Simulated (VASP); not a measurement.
# CaAlSiH (P3m1) in VASP: single point with r2SCAN

Aim: the single point of CaAlSiH with r2SCAN.

Everything below comes from runs of VASP 6.6.1. Logs are shortened: lines on timing, memory, paths and dates and some standing lists are left out, and cuts for length are marked.

### 1 The cell of the first run

The typed cell holds 4 atoms: a = 4.042 Å, b = 4.042 Å, c = 3.916 Å, α = 90.00°, β = 90.00°, γ = 120.00°.

### 2 Single point, r2SCAN

POSCAR

```
CaAlSiH
1.0
    4.0421978560      0.0000000000      0.0000000000
   -2.0210989280      3.5006460304      0.0000000000
    0.0000000000      0.0000000000      3.9163375190
Ca Al Si H
1 1 1 1
Direct
    0.0000000000      0.0000000000      1.0266174424
    0.6666666667      0.3333333333      0.5264297763
    0.3333333333      0.6666666667      0.5268311415
    0.6666666667      0.3333333333      0.0268216397
```

INCAR.step1

```
PREC = Accurate ; ENCUT = 550
ISMEAR = 0 ; SIGMA = 0.01
LREAL = F ; LASPH = T
NELM = 120 ; NBANDS = 17
GGA = PE ; ALGO = Normal
EDIFF = 1E-5 ; LWAVE = T
LCHARG = F ; GGA_COMPAT = F
```

INCAR.step2

```
PREC = Accurate ; ENCUT = 550
EDIFF = 1E-6 ; ISMEAR = 0
SIGMA = 0.01 ; LREAL = F
LASPH = T ; NELM = 120
ALGO = Normal ; ISIF = 2
LWAVE = F ; LCHARG = F
METAGGA = R2SCAN ; LMIXTAU = T
NBANDS = 17 ; ISTART = 1
GGA_COMPAT = F
```

KPOINTS

```
regular mesh
0
Gamma
  6 6 4
```

Potentials or basis: VASP PAW PBE potentials, release 64 (Ca_sv, Al, Si, H).

Run with:

```
cat potpaw_PBE.64/Ca_sv/POTCAR potpaw_PBE.64/Al/POTCAR potpaw_PBE.64/Si/POTCAR potpaw_PBE.64/H/POTCAR > POTCAR
cp INCAR.step1 INCAR
mpirun -np 1 vasp_std > vasp.out
cp INCAR.step2 INCAR
mpirun -np 1 vasp_std > vasp.out
```

OUTCAR:

```text
PREC = Accurate
   ENCUT = 550
   EDIFF = 1E-6
   ISMEAR = 0
   LREAL = F
   LASPH = T
   NELM = 120
   ISIF = 2
   METAGGA = R2SCAN
   ISTART = 1

 ion  position               nearest neighbor table
   1  0.000  0.000  0.027-   3 3.05   3 3.05   3 3.05   2 3.05   2 3.05   2 3.05   2 3.05   2 3.05
                             2 3.05   3 3.05   3 3.05   3 3.05
   2  0.667  0.333  0.526-   4 1.96   4 1.96   3 2.33   3 2.33   3 2.33   1 3.05   1 3.05   1 3.05
                             1 3.05   1 3.05   1 3.05
   3  0.333  0.667  0.527-   2 2.33   2 2.33   2 2.33   1 3.05   1 3.05   1 3.05   1 3.05   1 3.05
                             1 3.05
   4  0.667  0.333  0.027-   2 1.96   2 1.96

  LATTYP: Found a hexagonal cell.
 ALAT       =     4.0421978560
 C/A-ratio  =     0.9688633903

  Lattice vectors:

 A1 = (   4.0421978560,   0.0000000000,   0.0000000000)
 A2 = (  -2.0210989280,   3.5006460304,   0.0000000000)
 A3 = (   0.0000000000,   0.0000000000,   3.9163375190)

Analysis of symmetry for initial positions (statically):
=====================================================================
 Subroutine PRICEL returns:
 Original cell was already a primitive cell.

 Routine SETGRP: Setting up the symmetry group for a
 hexagonal supercell.

 Subroutine GETGRP returns: Found  6 space group operations
 (whereof  6 operations were pure point group operations)
 out of a pool of 24 trial point group operations.

The static configuration has the point symmetry C_3v.

Analysis of symmetry for dynamics (positions and initial velocities):
=====================================================================
 Subroutine PRICEL returns:
 Original cell was already a primitive cell.

 Routine SETGRP: Setting up the symmetry group for a
 hexagonal supercell.

 Subroutine GETGRP returns: Found  6 space group operations
 (whereof  6 operations were pure point group operations)
 out of a pool of 24 trial point group operations.

The dynamic configuration has the point symmetry C_3v.

 Subroutine INISYM returns: Found  6 space group operations
 (whereof  6 operations are pure point group operations),
 and found     1 'primitive' translations

----------------------------------------------------------------------------------------

                                     Primitive cell

  volume of cell :      55.4174

[... 90 lines left out ...]
   NELM   =    120;   NELMIN=  2; NELMDL=  0     # of ELM steps
   EDIFF  = 0.1E-05   stopping-criterion for ELM
   LREAL  =      F    real-space projection
   EDIFFG = 0.1E-04   stopping-criterion for IOM
   NSW    =      0    number of steps for IOM
   IBRION =     -1    ionic relax: 0-MD 1-quasi-New 2-CG
   NFREE  =      0    steps in history (QN), initial steepest desc. (CG)
   ISIF   =      2    stress and relaxation
   ISYM   =      2    0-nonsym 1-usesym 2-fastsym
   POTIM  = 0.5000    time-step for ionic-motion
   TEBEG  =    0.0;   TEEND  =   0.0 temperature during run
   PSTRESS=    0.0 pullay stress
   NELECT =      18.0000    total number of electrons
   NUPDOWN=      -1.0000    fix difference up-down
   EMIN   =  10.00;   EMAX   =-10.00  energy-range for DOS
   EFERMI =   0.00;   METHOD = LEGACY
   ISMEAR =     0;   SIGMA  =   0.01  broadening in eV -4-tet -1-fermi 0-gaus
   EFERMI_NEDOS =   21; number of points for ismear=-14 and -15
   IALGO  =     38    algorithm
   IMIX   =      4    mixing-type and parameters
     AMIX     =   0.40;   BMIX     =  1.00
     AMIX_MAG =   1.60;   BMIX_MAG =  1.00
  volume/ion in A,a.u.               =      13.85        93.49
  Fermi-wavevector in a.u.,A,eV,Ry     =   1.125340  2.126584 17.230280  1.266390
  Thomas-Fermi vector in A             =   2.262016
   LORBIT       =      0    0 simple, 1 ext, 2 COOP (PROOUT), +10 PAW based schemes
   METAGGA = R2SCAN    functional components
   LHFCALC =     F    Hartree Fock is set to
   AEXX    =    0.0000 exact exchange contribution
   IVDW    =     0    specifies the selected vdW correction
   LEPSILON=     F    determine dielectric tensor
   LRPA    =     F    only Hartree local field effects (RPA)
 non-spin polarized calculation
 Gauss-broadening in eV      SIGMA  =   0.01
  energy-cutoff  :      550.00
  volume of cell :       55.42
 maximum number of plane-waves:      1650
 NGX is ok and might be reduce to    32
   NGX = 15   NGY = 15   NGZ = 15

 number of electron      18.0000002 magnetization

 Free energy of the ion-electron system (eV)
  ---------------------------------------------------
  ext. energy  EPLUGINS =         0.00000000
  ---------------------------------------------------
  free energy    TOTEN  =       -27.25790277 eV

  energy without entropy =      -27.25790277  energy(sigma->0) =      -27.25790277

 E-fermi :   7.2741     XC(G=0): -10.9004

 val. band max:        7.2402925174   @ k =   0.0000   0.0000   0.5000
 cond. band min:       7.3088599770   @ k =   0.3333   0.3333   0.0000
 fundamental gap:      0.0685674596
 Fermi energy:         7.2740951047

 k-point     1 :       0.0000    0.0000    0.0000
  band No.  band energies     occupation
      1     -35.3077      2.00000
      2     -15.5687      2.00000
      3     -15.4682      2.00000
      4     -15.4682      2.00000
      5      -4.8003      2.00000
      6       2.5586      2.00000
[... 457 lines left out ...]
      4     -15.5334      2.00000
      5      -1.4128      2.00000
      6       0.2820      2.00000
[... 9 lines left out ...]
     16      12.5921      0.00000
     17      13.9828      0.00000

------------------------ aborting loop because EDIFF is reached ----------------------------------------

  FORCE on cell =-STRESS in cart. coord.  units (eV):
  Direction    XX          YY          ZZ          XY          YZ          ZX
  --------------------------------------------------------------------------------------
  -------------------------------------------------------------------------------------
  Total        5.2178411      5.2178411      5.2458041     -0.0000000      0.0000000      0.0000000
  in kB      150.8535568    150.8535568    151.6619967     -0.0000000      0.0000000      0.0000000
  external PRESSURE =     151.1230368 kB  Pullay stress =       0.0000000 kB

 VOLUME and BASIS-vectors are now :
 -----------------------------------------------------------------------------
  energy-cutoff  :      550.00
  volume of cell :       55.42
      direct lattice vectors                 reciprocal lattice vectors
     4.042197856  0.000000000  0.000000000     0.247390166  0.142830779  0.000000000
    -2.021098928  3.500646030  0.000000000     0.000000000  0.285661558  0.000000000
     0.000000000  0.000000000  3.916337519     0.000000000  0.000000000  0.255340607

 POSITION                                       TOTAL-FORCE (eV/Angst)
 -----------------------------------------------------------------------------------
      0.00000      0.00000      0.10424         0.000000      0.000000      0.001118
      2.02110      1.16688      2.06168         0.000000      0.000000     -0.000586
     -0.00000      2.33376      2.06325        -0.000000      0.000000     -0.000039
      2.02110      1.16688      0.10504         0.000000     -0.000000     -0.000493
 -----------------------------------------------------------------------------------
    total drift:                                0.000000     -0.000000     -0.001017

  FREE ENERGIE OF THE ION-ELECTRON SYSTEM (eV)
  ---------------------------------------------------
  free  energy   TOTEN  =       -27.2579027662 eV

  energy  without entropy=      -27.2579027653  energy(sigma->0) =      -27.25790277
```

OUTCAR.step1:

```text
PREC = Accurate
   ENCUT = 550
   ISMEAR = 0
   LREAL = F
[... 710 lines left out ...]
      0.00000      0.00000      0.10424        -0.000000      0.000000      0.000157
      2.02110      1.16688      2.06168         0.000000      0.000000      0.001009
     -0.00000      2.33376      2.06325         0.000000     -0.000000     -0.000057
      2.02110      1.16688      0.10504        -0.000000     -0.000000     -0.001109
 -----------------------------------------------------------------------------------
    total drift:                                0.000000     -0.000000      0.000001

  FREE ENERGIE OF THE ION-ELECTRON SYSTEM (eV)
  ---------------------------------------------------
  free  energy   TOTEN  =       -15.4864888280 eV

  energy  without entropy=      -15.4864104683  energy(sigma->0) =      -15.48644965
```

Run time: 98 s. Hardware: 1 thread of Intel Xeon 8481C, shared host; peak memory 0.2 GiB.

What came out:

```
Free energy            : -27.2579 eV
Pressure               : 15.1 GPa
Band gap on the k mesh : 0.07 eV (least direct gap 0.40 eV)
```

Stress tensor (GPa, compression positive):
```
15.09  0.00  0.00
 0.00 15.09  0.00
 0.00  0.00 15.17
```

Caveat: the cell stands under pressure; the PAW data sets were made with another functional, which shifts forces and pressure a little. A k mesh can miss the band edges.
